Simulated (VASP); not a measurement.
# AlAs: NMR shieldings, part 2 of 2

Aim: NMR shielding tensors and field gradients of AlAs. The cell is of the zinc-blende type, one of the forms listed for this formula. The start is a cell from a database of measured crystal structures.

VASP 6.6.1, plane waves and PAW; the level of theory is named at each step.

So far. Step 2 (Ground state): The cell has a gap of 1.44 eV on this mesh. Spin-orbit coupling is left out, which can shift or reorder these edges.

### 3. Shielding tensors

This step: chemical shifts by linear response (GIPAW), LDA; plane waves and PAW (As, Al) (VASP 6.6.1).

LCHIMAG computes the induced currents by linear response. It needs tightly converged orbitals and a cutoff well above the default; LEFG adds the field gradients at no cost.

The input, INCAR:

```
SYSTEM = AlAs
PREC = Accurate
ENCUT = 340
EDIFF = 1E-09
NELM = 100
ISMEAR = 0
SIGMA = 0.01
LREAL = .FALSE.
ALGO = Normal
GGA = CA
NBANDS = 10
LWAVE = .FALSE.
LCHARG = .FALSE.
KPAR = 2
LCHIMAG = .TRUE.
LEFG = .TRUE.
DQ = 0.001
ICHIBARE = 1
LNMR_SYM_RED = .TRUE.
```

The input, POSCAR:

```
AlAs
1.0
    0.0000000000      2.8304000000      2.8304000000
    2.8304000000      0.0000000000      2.8304000000
    2.8304000000      2.8304000000      0.0000000000
As Al
1 1
Direct
    0.7500000000      0.7500000000      0.7500000000
    0.0000000000      0.0000000000      0.0000000000
```

The input, KPOINTS:

```
Automatic mesh
0
Gamma
12 12 12
0 0 0
```

PAW data sets: As and Al (LDA family, release 64).

Run with:

```sh
$ mpirun -np 2 vasp_std
```

The log of the run:

```text
[banner, memory and clock lines left out]
running    2 mpi-ranks, on    1 nodes
 distrk:  each k-point on    1 cores,    2 groups
 distr:  one band on    1 cores,    1 groups

 POSCAR found type information on POSCAR AsAl
 POSCAR found :  2 types and       2 ions
 LDA part: xc-table for (Slater(with rela. corr.)+CA(PZ))
 , standard interpolation
 POSCAR, INCAR and KPOINTS ok, starting setup
 FFT: planning ... GRIDC
 FFT: planning ... GRID_SOFT
 FFT: planning ... GRID
 WAVECAR not read
 entering main loop
       N       E                     dE             d eps       ncg     rms          rms(c)
DAV:   1     0.799746173052E+01    0.79975E+01   -0.23386E+03  1464   0.411E+02
DAV:   2    -0.101468959806E+02   -0.18144E+02   -0.17337E+02  1874   0.781E+01
DAV:   3    -0.108234849431E+02   -0.67659E+00   -0.67548E+00  1770   0.155E+01
DAV:   4    -0.108279063520E+02   -0.44214E-02   -0.44212E-02  1680   0.148E+00
DAV:   5    -0.108279559568E+02   -0.49605E-04   -0.49605E-04  1752   0.150E-01    0.338E+00
DAV:   6    -0.105727236275E+02    0.25523E+00   -0.42911E-01  1546   0.252E+00    0.190E+00
DAV:   7    -0.105167042554E+02    0.56019E-01   -0.18889E-01  1710   0.177E+00    0.669E-01
DAV:   8    -0.105130875692E+02    0.36167E-02   -0.13554E-02  1536   0.560E-01    0.931E-02
DAV:   9    -0.105130445010E+02    0.43068E-04   -0.76042E-04  1610   0.147E-01    0.431E-02
DAV:  10    -0.105130574191E+02   -0.12918E-04   -0.34261E-05  1594   0.318E-02    0.105E-02
DAV:  11    -0.105130586516E+02   -0.12325E-05   -0.24914E-06  1732   0.917E-03    0.592E-03
DAV:  12    -0.105130583280E+02    0.32363E-06   -0.14854E-06  1542   0.492E-03    0.132E-03
DAV:  13    -0.105130583305E+02   -0.25511E-08   -0.40587E-08  1656   0.131E-03    0.865E-04
DAV:  14    -0.105130583287E+02    0.18433E-08   -0.56921E-09  1572   0.338E-04    0.120E-04
DAV:  15    -0.105130583283E+02    0.37318E-09   -0.16369E-09   826   0.172E-04
ion   1
     0.0000000    -0.0000000     0.0000000     0.0000000     0.0000000     0.0000000
     0.0000490    -0.0000000     0.0000000     0.0000000     0.0000000     0.0000000
     0.0000675    -0.0000000     0.0000000     0.0000000     0.0000000     0.0000000
     0.0000929    -0.0000000     0.0000000     0.0000000     0.0000000     0.0000000
     0.0001280    -0.0000000     0.0000000     0.0000000     0.0000000     0.0000000

     0.0000000    -0.0000000     0.0000000     0.0000000     0.0000000     0.0000000
     0.0000490    -0.0000000     0.0000000     0.0000000     0.0000000     0.0000000
     0.0000675    -0.0000000     0.0000000     0.0000000     0.0000000     0.0000000
     0.0000929    -0.0000000     0.0000000     0.0000000     0.0000000     0.0000000
     0.0001280    -0.0000000     0.0000000     0.0000000     0.0000000     0.0000000

ion   2
     0.0000000     0.0000000     0.0000000    -0.0000000     0.0000000     0.0000000
     0.0000349     0.0000000     0.0000000    -0.0000000     0.0000000     0.0000000
     0.0000480     0.0000000     0.0000000    -0.0000000     0.0000000     0.0000000
     0.0000661     0.0000000     0.0000000    -0.0000000     0.0000000     0.0000000
     0.0000910     0.0000000     0.0000000    -0.0000000     0.0000000     0.0000000

     0.0000000     0.0000000     0.0000000    -0.0000000     0.0000000     0.0000000
     0.0000349     0.0000000     0.0000000    -0.0000000     0.0000000     0.0000000
     0.0000480     0.0000000     0.0000000    -0.0000000     0.0000000     0.0000000
     0.0000661     0.0000000     0.0000000    -0.0000000     0.0000000     0.0000000
     0.0000910     0.0000000     0.0000000    -0.0000000     0.0000000     0.0000000

   1 F= -.10513058E+02 E0= -.10513058E+02  d E =-.135395E-24
DAV:   1    -0.723765885300E+01   -0.72377E+01    0.00000E+00     0   0.000E+00
DAV:   2    -0.723765885300E+01    0.00000E+00    0.00000E+00     0   0.000E+00
BDIR= 1  IDIR= 2  IQ= -1
DAV:   1    -0.144702909066E+02   -0.14470E+02   -0.13580E-02  1596   0.349E-01
DAV:   2    -0.144703234778E+02   -0.32571E-04   -0.32571E-04  1602   0.993E-02
DAV:   3    -0.144703236124E+02   -0.13460E-06   -0.13462E-06  1980   0.913E-03
DAV:   4    -0.144703236133E+02   -0.94830E-09   -0.94508E-09  1644   0.573E-04
       N       E                     dE             d eps       ncg     rms
RMM:   1    -0.218108137133E+02   -0.21811E+02   -0.48274E+01  3238   0.206E+01
RMM:   2    -0.224745915192E+02   -0.66378E+00   -0.14120E+00  3356   0.343E+00
RMM:   3    -0.225073539169E+02   -0.32762E-01   -0.43048E-02  3355   0.553E-01
RMM:   4    -0.225091794749E+02   -0.18256E-02   -0.32534E-03  3418   0.119E-01
RMM:   5    -0.225093073268E+02   -0.12785E-03   -0.23476E-04  3420   0.285E-02
RMM:   6    -0.225093187948E+02   -0.11468E-04   -0.19390E-05  3432   0.705E-03
RMM:   7    -0.225093196997E+02   -0.90489E-06   -0.18444E-06  3429   0.186E-03
RMM:   8    -0.225093197959E+02   -0.96217E-07   -0.16114E-07  3224   0.487E-04
RMM:   9    -0.225093198037E+02   -0.77702E-08   -0.17019E-08  2830   0.143E-04
RMM:  10    -0.225093198046E+02   -0.90899E-09   -0.15600E-09  2619   0.563E-05
BDIR= 1  IDIR= 2  IQ=  0
DAV:   1    -0.144753148267E+02   -0.14475E+02   -0.97060E-11   804   0.685E-05
DAV:   2    -0.144753148266E+02    0.22002E-10   -0.99845E-12   792   0.221E-05
       N       E                     dE             d eps       ncg     rms
RMM:   1    -0.218551911961E+02   -0.21855E+02   -0.48642E+01  3235   0.206E+01
RMM:   2    -0.225271215880E+02   -0.67193E+00   -0.14252E+00  3347   0.344E+00
RMM:   3    -0.225604220722E+02   -0.33300E-01   -0.43343E-02  3310   0.553E-01
RMM:   4    -0.225622581766E+02   -0.18361E-02   -0.32690E-03  3352   0.119E-01
RMM:   5    -0.225623870946E+02   -0.12892E-03   -0.23411E-04  3332   0.282E-02
RMM:   6    -0.225623985313E+02   -0.11437E-04   -0.19255E-05  3349   0.691E-03
RMM:   7    -0.225623994378E+02   -0.90642E-06   -0.18368E-06  3317   0.183E-03
RMM:   8    -0.225623995335E+02   -0.95715E-07   -0.16096E-07  3061   0.477E-04
RMM:   9    -0.225623995412E+02   -0.77062E-08   -0.16828E-08  2680   0.140E-04
RMM:  10    -0.225623995421E+02   -0.89528E-09   -0.15359E-09  2482   0.554E-05
BDIR= 1  IDIR= 2  IQ=  1
DAV:   1    -0.144807130150E+02   -0.14481E+02   -0.13554E-02  1598   0.349E-01
DAV:   2    -0.144807456171E+02   -0.32602E-04   -0.32602E-04  1604   0.994E-02
DAV:   3    -0.144807457510E+02   -0.13386E-06   -0.13384E-06  1994   0.911E-03
DAV:   4    -0.144807457519E+02   -0.88485E-09   -0.90618E-09  1626   0.554E-04
       N       E                     dE             d eps       ncg     rms
RMM:   1    -0.219012897807E+02   -0.21901E+02   -0.49025E+01  3233   0.206E+01
RMM:   2    -0.225815448981E+02   -0.68026E+00   -0.14375E+00  3362   0.344E+00
[...]
DAV:   3    -0.144554581312E+02   -0.12896E-06   -0.12895E-06  1944   0.881E-03
DAV:   4    -0.144554581322E+02   -0.10256E-08   -0.99794E-09  1648   0.591E-04
       N       E                     dE             d eps       ncg     rms
RMM:   1    -0.356128326559E+02   -0.35613E+02   -0.10903E+02  3260   0.233E+01
RMM:   2    -0.373779740419E+02   -0.17651E+01   -0.29495E+00  3383   0.464E+00
RMM:   3    -0.374524073313E+02   -0.74433E-01   -0.89193E-02  3388   0.744E-01
RMM:   4    -0.374558656576E+02   -0.34583E-02   -0.62003E-03  3425   0.165E-01
RMM:   5    -0.374561416053E+02   -0.27595E-03   -0.44756E-04  3412   0.389E-02
RMM:   6    -0.374561646069E+02   -0.23002E-04   -0.41113E-05  3424   0.100E-02
RMM:   7    -0.374561668371E+02   -0.22302E-05   -0.38187E-06  3404   0.273E-03
RMM:   8    -0.374561670615E+02   -0.22436E-06   -0.40630E-07  3199   0.766E-04
RMM:   9    -0.374561670854E+02   -0.23957E-07   -0.40985E-08  2900   0.231E-04
RMM:  10    -0.374561670880E+02   -0.25802E-08   -0.47689E-09  2702   0.835E-05
RMM:  11    -0.374561670883E+02   -0.30021E-09   -0.50021E-10  2622   0.440E-05
BDIR= 3  IDIR= 1  IQ=  0
DAV:   1    -0.144753148266E+02   -0.14475E+02   -0.97178E-11   804   0.685E-05
DAV:   2    -0.144753148266E+02   -0.38032E-11   -0.10106E-11   792   0.221E-05
       N       E                     dE             d eps       ncg     rms
RMM:   1    -0.356405871056E+02   -0.35641E+02   -0.10905E+02  3261   0.233E+01
RMM:   2    -0.374006522062E+02   -0.17601E+01   -0.29310E+00  3357   0.463E+00
RMM:   3    -0.374738281015E+02   -0.73176E-01   -0.85710E-02  3337   0.740E-01
RMM:   4    -0.374774075541E+02   -0.35795E-02   -0.68494E-03  3374   0.167E-01
RMM:   5    -0.374776854632E+02   -0.27791E-03   -0.43097E-04  3360   0.385E-02
RMM:   6    -0.374777076278E+02   -0.22165E-04   -0.39986E-05  3365   0.990E-03
RMM:   7    -0.374777097875E+02   -0.21597E-05   -0.36683E-06  3346   0.269E-03
RMM:   8    -0.374777100020E+02   -0.21451E-06   -0.39401E-07  3134   0.754E-04
RMM:   9    -0.374777100251E+02   -0.23114E-07   -0.39056E-08  2799   0.226E-04
RMM:  10    -0.374777100276E+02   -0.24466E-08   -0.45968E-09  2590   0.820E-05
RMM:  11    -0.374777100278E+02   -0.28985E-09   -0.47499E-10  2493   0.434E-05
BDIR= 3  IDIR= 1  IQ=  1
DAV:   1    -0.144954269745E+02   -0.14495E+02   -0.12768E-02  1596   0.354E-01
DAV:   2    -0.144954613585E+02   -0.34384E-04   -0.34384E-04  1600   0.101E-01
DAV:   3    -0.144954614884E+02   -0.12991E-06   -0.12989E-06  1950   0.882E-03
DAV:   4    -0.144954614894E+02   -0.10278E-08   -0.10177E-08  1654   0.598E-04
DAV:   5    -0.144954614895E+02   -0.76543E-11   -0.18002E-10  1632   0.847E-05
       N       E                     dE             d eps       ncg     rms
RMM:   1    -0.356653592409E+02   -0.35665E+02   -0.10903E+02  3260   0.233E+01
RMM:   2    -0.374135893793E+02   -0.17482E+01   -0.28539E+00  3385   0.463E+00
RMM:   3    -0.374907555233E+02   -0.77166E-01   -0.89198E-02  3389   0.746E-01
RMM:   4    -0.374945260916E+02   -0.37706E-02   -0.72986E-03  3429   0.169E-01
RMM:   5    -0.374948310845E+02   -0.30499E-03   -0.46878E-04  3416   0.392E-02
RMM:   6    -0.374948553674E+02   -0.24283E-04   -0.44568E-05  3428   0.101E-02
RMM:   7    -0.374948577909E+02   -0.24235E-05   -0.40456E-06  3406   0.277E-03
RMM:   8    -0.374948580276E+02   -0.23669E-06   -0.44077E-07  3202   0.777E-04
RMM:   9    -0.374948580534E+02   -0.25761E-07   -0.42830E-08  2895   0.233E-04
RMM:  10    -0.374948580561E+02   -0.26782E-08   -0.50739E-09  2698   0.841E-05
RMM:  11    -0.374948580564E+02   -0.31633E-09   -0.51094E-10  2611   0.442E-05
BDIR= 3  IDIR= 2  IQ= -1
DAV:   1    -0.144702909066E+02   -0.14470E+02   -0.13580E-02  1596   0.349E-01
DAV:   2    -0.144703234778E+02   -0.32571E-04   -0.32571E-04  1602   0.993E-02
DAV:   3    -0.144703236124E+02   -0.13460E-06   -0.13462E-06  1980   0.913E-03
DAV:   4    -0.144703236133E+02   -0.94851E-09   -0.94508E-09  1644   0.573E-04
       N       E                     dE             d eps       ncg     rms
RMM:   1    -0.340123787273E+02   -0.34012E+02   -0.10324E+02  3242   0.232E+01
RMM:   2    -0.356363727518E+02   -0.16240E+01   -0.25521E+00  3350   0.453E+00
RMM:   3    -0.357053363696E+02   -0.68964E-01   -0.83354E-02  3336   0.729E-01
RMM:   4    -0.357089419052E+02   -0.36055E-02   -0.65740E-03  3393   0.165E-01
RMM:   5    -0.357092420540E+02   -0.30015E-03   -0.47972E-04  3380   0.396E-02
RMM:   6    -0.357092675862E+02   -0.25532E-04   -0.45939E-05  3404   0.103E-02
RMM:   7    -0.357092701629E+02   -0.25767E-05   -0.44779E-06  3382   0.288E-03
RMM:   8    -0.357092704265E+02   -0.26361E-06   -0.50254E-07  3196   0.819E-04
RMM:   9    -0.357092704546E+02   -0.28064E-07   -0.48865E-08  2871   0.242E-04
RMM:  10    -0.357092704575E+02   -0.29639E-08   -0.56847E-09  2647   0.867E-05
RMM:  11    -0.357092704579E+02   -0.34916E-09   -0.60900E-10  2569   0.450E-05
BDIR= 3  IDIR= 2  IQ=  0
DAV:   1    -0.144753148266E+02   -0.14475E+02   -0.97173E-11   804   0.685E-05
DAV:   2    -0.144753148266E+02   -0.19227E-10   -0.10014E-11   792   0.221E-05
       N       E                     dE             d eps       ncg     rms
RMM:   1    -0.338409377249E+02   -0.33841E+02   -0.10232E+02  3242   0.231E+01
RMM:   2    -0.354576413150E+02   -0.16167E+01   -0.26029E+00  3326   0.451E+00
RMM:   3    -0.355217674348E+02   -0.64126E-01   -0.79198E-02  3305   0.719E-01
RMM:   4    -0.355251612812E+02   -0.33938E-02   -0.60864E-03  3351   0.162E-01
RMM:   5    -0.355254327022E+02   -0.27142E-03   -0.43981E-04  3336   0.386E-02
RMM:   6    -0.355254560726E+02   -0.23370E-04   -0.41287E-05  3346   0.100E-02
RMM:   7    -0.355254583843E+02   -0.23117E-05   -0.41110E-06  3320   0.280E-03
RMM:   8    -0.355254586264E+02   -0.24206E-06   -0.45693E-07  3129   0.795E-04
RMM:   9    -0.355254586519E+02   -0.25467E-07   -0.45248E-08  2759   0.234E-04
RMM:  10    -0.355254586546E+02   -0.27396E-08   -0.52156E-09  2540   0.847E-05
RMM:  11    -0.355254586549E+02   -0.32346E-09   -0.57500E-10  2461   0.445E-05
BDIR= 3  IDIR= 2  IQ=  1
DAV:   1    -0.144807130150E+02   -0.14481E+02   -0.13554E-02  1598   0.349E-01
DAV:   2    -0.144807456171E+02   -0.32602E-04   -0.32602E-04  1604   0.994E-02
DAV:   3    -0.144807457510E+02   -0.13387E-06   -0.13384E-06  1994   0.911E-03
DAV:   4    -0.144807457518E+02   -0.87926E-09   -0.90617E-09  1626   0.554E-04
       N       E                     dE             d eps       ncg     rms
RMM:   1    -0.336688255048E+02   -0.33669E+02   -0.10137E+02  3240   0.231E+01
RMM:   2    -0.352719525622E+02   -0.16031E+01   -0.25979E+00  3349   0.450E+00
RMM:   3    -0.353364921970E+02   -0.64540E-01   -0.81973E-02  3348   0.719E-01
RMM:   4    -0.353397428305E+02   -0.32506E-02   -0.53967E-03  3395   0.159E-01
RMM:   5    -0.353400109636E+02   -0.26813E-03   -0.45663E-04  3377   0.389E-02
RMM:   6    -0.353400351614E+02   -0.24198E-04   -0.42350E-05  3405   0.101E-02
RMM:   7    -0.353400375416E+02   -0.23803E-05   -0.42672E-06  3387   0.283E-03
RMM:   8    -0.353400377939E+02   -0.25231E-06   -0.46972E-07  3195   0.806E-04
RMM:   9    -0.353400378203E+02   -0.26336E-07   -0.47229E-08  2875   0.239E-04
RMM:  10    -0.353400378231E+02   -0.28773E-08   -0.53876E-09  2659   0.861E-05
RMM:  11    -0.353400378235E+02   -0.33413E-09   -0.60035E-10  2587   0.449E-05
       N       E                     dE             d eps       ncg     rms
RLQ:   1    -0.118275554662E+00   -0.11828E+00   -0.19714E-01  1934   0.205E+00
RLQ:   2    -0.124501773800E+00   -0.62262E-02   -0.15845E-02  3177   0.422E-01
RLQ:   3    -0.124925855160E+00   -0.42408E-03   -0.84689E-04  3105   0.666E-02
RLQ:   4    -0.124949528581E+00   -0.23673E-04   -0.38933E-05  3147   0.111E-02
RLQ:   5    -0.124951205553E+00   -0.16770E-05   -0.40471E-06  3035   0.280E-03
RLQ:   6    -0.124951347763E+00   -0.14221E-06   -0.24574E-07  2751   0.630E-04
RLQ:   7    -0.124951359097E+00   -0.11334E-07   -0.24461E-08  2457   0.184E-04
RLQ:   8    -0.124951360298E+00   -0.12016E-08   -0.20606E-09  2292   0.636E-05
RLQ:   9    -0.124951360404E+00   -0.10556E-09   -0.22412E-10  2150   0.373E-05
```

The job ended after 2.4 min (2 MPI ranks of AMD EPYC 9R45, shared host; peak memory 0.39 GiB).

OUTCAR, selected parts (step 3):

```text
The static configuration has the point symmetry T_d .

 Found     72 irreducible k-points:

   k-points           NKPTS =     72   k-points in BZ     NKDIM =     72   number of bands    NBANDS=     10

   dimension x,y,z NGX =    24 NGY =   24 NGZ =   24
   dimension x,y,z NGXF=    48 NGYF=   48 NGZF=   48

   ENCUT  =  340.0 eV  24.99 Ry    5.00 a.u.   6.02  6.02  6.02*2*pi/ulx,y,z

   NELECT =       8.0000    total number of electrons

  Total       -0.2613722     -0.2613722     -0.2613722      0.0000000     -0.0000000     -0.0000000
  in kB       -9.2341425     -9.2341425     -9.2341425      0.0000000     -0.0000000     -0.0000000
  external PRESSURE =      -9.2341425 kB  Pullay stress =       0.0000000 kB

  energy-cutoff  :      340.00
  volume of cell :       45.35
      direct lattice vectors                 reciprocal lattice vectors
     0.000000000  2.830400000  2.830400000    -0.176653477  0.176653477  0.176653477
     2.830400000  0.000000000  2.830400000     0.176653477 -0.176653477  0.176653477
     2.830400000  2.830400000  0.000000000     0.176653477  0.176653477 -0.176653477

 POSITION                                       TOTAL-FORCE (eV/Angst)
 -----------------------------------------------------------------------------------
      4.24560      4.24560      4.24560        -0.000000     -0.000000     -0.000000
      0.00000      0.00000      0.00000         0.000000      0.000000      0.000000
 -----------------------------------------------------------------------------------
    total drift:                               -0.000000     -0.000000     -0.000000

 Electric field gradients after diagonalization (V/A^2)
 (convention: |V_zz| > |V_xx| > |V_yy|)
----------------------------------------------------------------------
 ion       V_xx      V_yy      V_zz     asymmetry (V_yy - V_xx)/ V_zz
----------------------------------------------------------------------
   1       0.000     0.000    -0.001       0.000
   2       0.000     0.000    -0.000       0.000
----------------------------------------------------------------------

  ORBITAL MAGNETIC SUSCEPTIBILITY, excluding core contribution
 -------------------------------------------------------------
  Approximate magnetic susceptibility, pGv (10^-6 cm^3/mole)
     1        -27.289350          0.000000          0.000000
     2          0.000000        -27.289350         -0.000000
     3         -0.000000          0.000000        -27.289350
 -------------------------------------------------------------
  Approximate magnetic susceptibility, vGv (10^-6 cm^3/mole)
     1        -23.637513         -0.000000         -0.000000
     2         -0.000000        -23.637513          0.000000
     3          0.000000          0.000000        -23.637513

  CSA tensor (J. Mason, Solid State Nucl. Magn. Reson. 2, 285 (1993))
  for chemical shielding  (including the isotropic core contribution)

  BDIR labels direction of applied magnetic field (i.e. B0)
  For BDIR==1, B0 along x-axis, etc.
  Induced field listed along cartesian directions for each BDIR
 ------------------------------------------------------------------------------------------
                 EXCLUDING G=0 CONTRIBUTION              INCLUDING G=0 CONTRIBUTION
 ------------------------------------------------------------------------------------------
  ion  BDIR            X           Y           Z                X           Y           Z
          (   iso_shield        span        skew ) (   iso_shield        span        skew )
 ------------------------------------------------------------------------------------------
    1     1    1465.5379      0.0000      0.0000        1477.1738      0.0000      0.0000
          2       0.0000   1465.5379     -0.0000           0.0000   1477.1738     -0.0000
          3      -0.0000     -0.0000   1465.5379          -0.0000     -0.0000   1477.1738
          (    1465.5379      0.0000      0.0000 ) (    1477.1738      0.0000      0.0000 )

    2     1     372.8198      0.0000      0.0000         384.4557      0.0000      0.0000
          2       0.0000    372.8198      0.0000           0.0000    384.4557      0.0000
          3       0.0000      0.0000    372.8198           0.0000      0.0000    384.4557
          (     372.8198      0.0000      0.0000 ) (     384.4557      0.0000      0.0000 )
 ------------------------------------------------------------------------------------------

[... 3 parts as in an earlier step ...]

[... 2 further parts left out ...]
```

This step gave:

```
Fermi energy                   : 3.849 eV
pressure                       : -0.9234 GPa
gap on the k-mesh              : 1.340 eV
least direct gap on the k-mesh : 1.883 eV
```

Valence and core; the G = 0 term is that of a spherical sample. NMR shielding, by row:

| atom | isotropic shielding (ppm) | span (ppm) | skew | isotropic shielding without the G = 0 term (ppm) |
| --- | --- | --- | --- | --- |
| As1 | 1477 | 0 | - | 1466 |
| Al2 | 384.5 | 0 | - | 372.8 |

Electric field gradients, by row:

| atom | Vxx (V/Å²) | Vyy (V/Å²) | Vzz (V/Å²) | asymmetry |
| --- | --- | --- | --- | --- |
| As1 | 0 | 0 | -0.001 | - |
| Al2 | 0 | 0 | 0 | - |

### 4. Outcome

| Property | Result |
| --- | --- |
| As, isotropic shielding | 1477.2 ppm |
| Al, isotropic shielding | 384.5 ppm |

What this shows: At LDA the isotropic shieldings are As 1477.2 ppm; Al 384.5 ppm. In the first run all tensors are isotropic to 0.5 ppm, as the cubic site symmetry asks. In the undistorted cell the field gradients vanish by symmetry; what its table shows is numerical noise. Shifts were not obtained, since a shift is the shielding of a reference compound, computed alike, less these values. The G = 0 term is the part set by the sample's shape, taken here for a sphere. No finer mesh was run. The cell is of the zinc-blende type, one of the forms listed for this formula.

[Lines on the potential files, build, host, timing and source positions are cut from VASP's logs without a mark.]

[Logs are printed without paths, hosts, clocks, repeated set-up lines and the standing remarks that a program may print on its own settings, such as how far it seeks lower states.]

[Hosts, paths, dates, database ids (printed as entryN), source tags and the programs' standing remarks are cut or masked in the printed files.]
